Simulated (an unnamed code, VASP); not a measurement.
# Cu3N in two plane-wave programs

One calculation is typed for both programs; each brings its own data sets. How far apart do they land? The cell is taken from a series of runs on this material, whose earlier steps may have relaxed, scaled, displaced or heated it; both programs get it as it stands.

Program: the unnamed code. Level of theory: plane waves, with VASP 6.6.1 beside it; PBE. Results are calculated unless marked as measured.

### Step 1. The structure

Symmetry: Pm-3m, No. 221, cubic system. Conventional cell: a = 3.827 Å, b = 3.827 Å, c = 3.827 Å, α = 90.00°, β = 90.00°, γ = 90.00°. Nearest to Cu lie 2 N at 1.91 Å. N has 6 Cu at 1.91 Å nearest. Farther neighbours and most contacts between anions are not listed.

As a file:

```xyz
4
Lattice="3.8273 0.0000 0.0000 0.0000 3.8273 0.0000 0.0000 0.0000 3.8273" Properties=species:S:1:pos:R:3 pbc="T T T"
Cu    1.9136    0.0000    0.0000
Cu    0.0000    1.9136    0.0000
Cu    0.0000    0.0000    1.9136
N     0.0000    0.0000    0.0000
```

### Step 2. VASP: relaxation of cell and atoms, PBE

The relaxed volume is the usual yardstick between codes: in a stiff, nearly cubic crystal its relative difference is about their pressure difference at one cell divided by the bulk modulus.

Lines of VASP's logs that name or quote its potential files are left out.

Input file INCAR:

```
SYSTEM = Cu3N
PREC = Accurate
ENCUT = 600
EDIFF = 1E-07
NELM = 120
ISMEAR = 0
SIGMA = 0.01
LREAL = .FALSE.
ALGO = Normal
GGA = PE
NBANDS = 25
LASPH = .TRUE.
LORBIT = 11
LWAVE = .FALSE.
LCHARG = .FALSE.
ISIF = 3
IBRION = 2
NSW = 80
EDIFFG = -0.005
GGA_COMPAT = .FALSE.
NELMIN = 4
EFERMI = MIDGAP
```

Input file POSCAR:

```
Cu3N
1.0
    3.8272900000      0.0000000000      0.0000000000
    0.0000000000      3.8272900000      0.0000000000
    0.0000000000      0.0000000000      3.8272900000
Cu N
3 1
Direct
    0.5000000000      0.0000000000      0.0000000000
    0.0000000000      0.5000000000      0.0000000000
    0.0000000000      0.0000000000      0.5000000000
    0.0000000000      0.0000000000      0.0000000000
```

Input file KPOINTS:

```
Automatic mesh
0
Gamma
10 10 10
0 0 0
```

PAW data sets: Cu and N (PBE family, release 64).

On the command line:

```bash
mpirun -np 1 vasp_std
```

Numbers of over 12 decimals in the logs are rounded to 6 here.

Output:

```text
[banner, memory and clock lines left out]
running    1 mpi-ranks, on    1 nodes
 distrk:  each k-point on    1 cores,    1 groups
 distr:  one band on    1 cores,    1 groups

 POSCAR found type information on POSCAR CuN
 POSCAR found :  2 types and       4 ions
 LDA part: xc-table for (Slater+PW92), standard interpolation
 POSCAR, INCAR and KPOINTS ok, starting setup
 FFT: planning ... GRIDC
 FFT: planning ... GRID_SOFT
 FFT: planning ... GRID
 WAVECAR not read
 entering main loop
       N       E                     dE             d eps       ncg     rms          rms(c)
DAV:   1     0.304737437693E+03    0.30474E+03   -0.19348E+04  2800   0.266E+03
DAV:   2     0.149883659836E+02   -0.28975E+03   -0.27902E+03  2802   0.406E+02
DAV:   3    -0.215800852716E+02   -0.36568E+02   -0.35243E+02  3931   0.174E+02
DAV:   4    -0.229635572421E+02   -0.13835E+01   -0.13690E+01  3907   0.357E+01
DAV:   5    -0.229774962605E+02   -0.13939E-01   -0.13928E-01  3912   0.366E+00    0.156E+01
DAV:   6    -0.207447888965E+02    0.22327E+01   -0.41594E+01  3757   0.145E+02    0.101E+01
DAV:   7    -0.183901268181E+02    0.23547E+01   -0.10239E+01  3364   0.816E+01    0.255E+00
DAV:   8    -0.184175591010E+02   -0.27432E-01   -0.75096E-01  3541   0.676E+00    0.143E+00
DAV:   9    -0.183930490109E+02    0.24510E-01   -0.39147E-02  3722   0.285E+00    0.303E-01
DAV:  10    -0.183921612437E+02    0.88777E-03   -0.11029E-02  3879   0.172E+00    0.137E-01
DAV:  11    -0.183919486211E+02    0.21262E-03   -0.18693E-03  4369   0.818E-01    0.563E-02
DAV:  12    -0.183918988577E+02    0.49763E-04   -0.32456E-04  4467   0.200E-01    0.116E-02
DAV:  13    -0.183919016150E+02   -0.27574E-05   -0.35940E-05  3682   0.580E-02    0.832E-03
DAV:  14    -0.183919017305E+02   -0.11542E-06   -0.56383E-06  4007   0.234E-02    0.356E-03
DAV:  15    -0.183919015103E+02    0.22019E-06   -0.16974E-06  3661   0.228E-02    0.198E-03
DAV:  16    -0.183919015604E+02   -0.50121E-07   -0.11705E-07  1832   0.546E-03
   1 F= -.18391902E+02 E0= -.18391902E+02  d E =-.183919E+02
 curvature:   0.00 expect dE= 0.000E+00 dE for cont linesearch  0.000E+00
 trial: gam= 0.00000 g(F)=  0.000E+00 g(S)=  0.129E-02 ort = 0.000E+00 (trialstep = 0.100E+01)
 search vector abs. value=  0.129E-02
 bond charge predicted
       N       E                     dE             d eps       ncg     rms          rms(c)
DAV:   1    -0.184278653303E+02   -0.35964E-01   -0.52331E-01  2912   0.150E+01    0.152E+00
DAV:   2    -0.184069823682E+02    0.20883E-01   -0.32274E-01  3015   0.130E+01    0.700E-01
DAV:   3    -0.183933102879E+02    0.13672E-01   -0.62221E-02  3016   0.619E+00    0.247E-01
DAV:   4    -0.183925723212E+02    0.73797E-03   -0.11236E-03  4073   0.541E-01    0.129E-01
DAV:   5    -0.183922755024E+02    0.29682E-03   -0.28940E-04  4712   0.415E-01    0.241E-02
DAV:   6    -0.183922627637E+02    0.12739E-04   -0.88639E-05  4211   0.127E-01    0.504E-03
DAV:   7    -0.183922636200E+02   -0.85631E-06   -0.65473E-06  3178   0.192E-02    0.372E-03
DAV:   8    -0.183922644280E+02   -0.80801E-06   -0.34877E-07  3282   0.964E-03    0.819E-04
DAV:   9    -0.183922645507E+02   -0.12267E-06   -0.61009E-08  1512   0.501E-03    0.157E-04
DAV:  10    -0.183922645475E+02    0.31732E-08   -0.26945E-08  1440   0.169E-03
   2 F= -.18392265E+02 E0= -.18392265E+02  d E =-.362987E-03
 trial-energy change:   -0.000363  1 .order   -0.000366   -0.001293    0.000562
 step:   0.6952(harm=  0.6970)  dis= 0.00000  next Energy=   -18.392350 (dE=-0.449E-03)
 bond charge predicted
       N       E                     dE             d eps       ncg     rms          rms(c)
DAV:   1    -0.183956881188E+02   -0.34236E-02   -0.48454E-02  2907   0.452E+00    0.471E-01
DAV:   2    -0.183938202295E+02    0.18679E-02   -0.30931E-02  3021   0.404E+00    0.222E-01
DAV:   3    -0.183924454320E+02    0.13748E-02   -0.60858E-03  3029   0.194E+00    0.730E-02
DAV:   4    -0.183923823396E+02    0.63092E-04   -0.10743E-04  4099   0.147E-01    0.396E-02
DAV:   5    -0.183923554560E+02    0.26884E-04   -0.29267E-05  4723   0.134E-01    0.810E-03
DAV:   6    -0.183923540046E+02    0.14514E-05   -0.92348E-06  4225   0.448E-02    0.145E-03
DAV:   7    -0.183923539166E+02    0.88039E-07   -0.71567E-07  2730   0.692E-03
   3 F= -.18392354E+02 E0= -.18392354E+02  d E =-.452356E-03
 curvature:  -0.35 expect dE=-0.158E-06 dE for cont linesearch -0.158E-06
 trial: gam= 0.00000 g(F)=  0.193E-66 g(S)=  0.452E-06 ort =-0.242E-04 (trialstep = 0.939E+00)
 search vector abs. value=  0.452E-06
 reached required accuracy - stopping structural energy minimisation
```

Parts of OUTCAR (step 2):

```text
ion  position               nearest neighbor table
   1  0.500  0.000  0.000-   4 1.91   4 1.91   2 2.71   3 2.71   2 2.71   2 2.71   3 2.71   3 2.71
                             3 2.71   2 2.71
   2  0.000  0.500  0.000-   4 1.91   4 1.91   1 2.71   3 2.71   1 2.71   3 2.71   3 2.71   3 2.71
                             1 2.71   1 2.71
   3  0.000  0.000  0.500-   4 1.91   4 1.91   1 2.71   1 2.71   2 2.71   2 2.71   2 2.71   2 2.71
                             1 2.71   1 2.71
   4  0.000  0.000  0.000-   1 1.91   2 1.91   3 1.91   3 1.91   2 1.91   1 1.91

  LATTYP: Found a simple cubic cell.
 ALAT       =     3.8272900000

 Subroutine GETGRP returns: Found 48 space group operations
 (whereof 48 operations were pure point group operations)

The static configuration has the point symmetry O_h .

 Found     56 irreducible k-points:

   k-points           NKPTS =     56   k-points in BZ     NKDIM =     56   number of bands    NBANDS=     25

   dimension x,y,z NGX =    32 NGY =   32 NGZ =   32
   dimension x,y,z NGXF=    64 NGYF=   64 NGZF=   64

   ENCUT  =  600.0 eV  44.10 Ry    6.64 a.u.   7.64  7.64  7.64*2*pi/ulx,y,z

   NELECT =      38.0000    total number of electrons

 k-points in reciprocal lattice and weights: Automatic mesh
   0.00000000  0.00000000  0.00000000       0.001
   0.10000000  0.00000000  0.00000000       0.006
   0.20000000  0.00000000  0.00000000       0.006
   0.30000000  0.00000000  0.00000000       0.006
   0.40000000  0.00000000  0.00000000       0.006
   0.50000000  0.00000000  0.00000000       0.003
   0.10000000  0.10000000  0.00000000       0.012
   0.20000000  0.10000000  0.00000000       0.024
   0.30000000  0.10000000  0.00000000       0.024
[...]
0.50000000  0.50000000  0.40000000       0.006
   0.50000000  0.50000000  0.50000000       0.001

 average (electrostatic) potential at core
       1 -66.5035       2 -66.5035       3 -66.5035       4 -65.0795

 E-fermi :   4.8804

 k-point     1 :       0.0000    0.0000    0.0000
  band No.  band energies     occupation
    ...
     15       2.4551      2.00000
     16       2.9701      2.00000
     17       2.9701      2.00000
     18       2.9701      2.00000
     19       3.0060      2.00000
     20       5.7056      0.00000
     21       9.9805      0.00000
     22       9.9805      0.00000
     23      11.3379      0.00000
     24      11.3379      0.00000
    ...

 k-point     2 :       0.1000    0.0000    0.0000
  band No.  band energies     occupation
    ...
     15       2.4563      2.00000
     16       2.9701      2.00000
     17       2.9821      2.00000
     18       2.9982      2.00000
     19       2.9982      2.00000
     20       5.8236      0.00000
     21       9.4842      0.00000
     22      10.0407      0.00000
     23      11.3850      0.00000
     24      11.3850      0.00000
    ...

 k-point     3 :       0.2000    0.0000    0.0000
  band No.  band energies     occupation
    ...
     15       2.5937      2.00000
     16       2.9120      2.00000
     17       2.9702      2.00000
     18       3.0831      2.00000
     19       3.0831      2.00000
     20       6.0878      0.00000
     21       8.7667      0.00000
     22      10.2261      0.00000
     23      11.5146      0.00000
     24      11.5146      0.00000
    ...

  Total       -0.0035355     -0.0035355     -0.0035355     -0.0000000     -0.0000000     -0.0000000
  in kB       -0.1005593     -0.1005593     -0.1005593     -0.0000000     -0.0000000     -0.0000000
  external PRESSURE =      -0.1005593 kB  Pullay stress =       0.0000000 kB

  energy-cutoff  :      600.00
  volume of cell :       56.33
      direct lattice vectors                 reciprocal lattice vectors
     3.833357595 -0.000000000  0.000000000     0.260867914  0.000000000  0.000000000
    -0.000000000  3.833357595 -0.000000000     0.000000000  0.260867914  0.000000000
    -0.000000000 -0.000000000  3.833357595    -0.000000000  0.000000000  0.260867914

 POSITION                                       TOTAL-FORCE (eV/Angst)
 -----------------------------------------------------------------------------------
      1.91668     -0.00000      0.00000         0.000000      0.000000      0.000000
     -0.00000      1.91668     -0.00000        -0.000000      0.000000      0.000000
     -0.00000     -0.00000      1.91668        -0.000000     -0.000000      0.000000
      0.00000      0.00000      0.00000         0.000000      0.000000      0.000000
 -----------------------------------------------------------------------------------
    total drift:                                0.000000      0.000000     -0.000000

  FREE ENERGIE OF THE ION-ELECTRON SYSTEM (eV)
  ---------------------------------------------------
  free  energy   TOTEN  =       -18.3923539166 eV

  energy  without entropy=      -18.3923539166  energy(sigma->0) =      -18.39235392

 reached required accuracy - stopping structural energy minimisation

 total charge
# of ion       s       p       d       tot
------------------------------------------
    1        0.419   0.369   9.223  10.011
    2        0.419   0.369   9.223  10.011
    3        0.419   0.369   9.223  10.011
    4        1.201   2.500   0.000   3.701
--------------------------------------------------
tot          2.458   3.607  27.670  33.734

[... 3 further parts left out ...]
```

CONTCAR:

```
Cu3N
   1.00000000000000
     3.8333575953612762   -0.0000000000000000    0.0000000000000000
    -0.0000000000000000    3.8333575953612762   -0.0000000000000000
    -0.0000000000000000   -0.0000000000000000    3.8333575953612762
  Cu              N
     3     1
Direct
     0.5000000000000000    0.0000000000000000    0.0000000000000000
     0.0000000000000000    0.5000000000000000    0.0000000000000000
     0.0000000000000000    0.0000000000000000    0.5000000000000000
     0.0000000000000000    0.0000000000000000    0.0000000000000000
```

This run has no spin polarisation, so a moment on Cu, if there is one, isn't seen.

(Continued in part 2 of 2.)

[Lines on the potential files, build, host, timing and source positions are cut from VASP's logs without a mark.]

[Logs are printed without paths, hosts, clocks, repeated set-up lines and the standing remarks that a program may print on its own settings, such as how far it seeks lower states.]

[Hosts, paths, dates, database ids (printed as entryN), source tags and the programs' standing remarks are cut or masked in the printed files.]

[VASP runs that did not converge can be left out without a line of their own.]
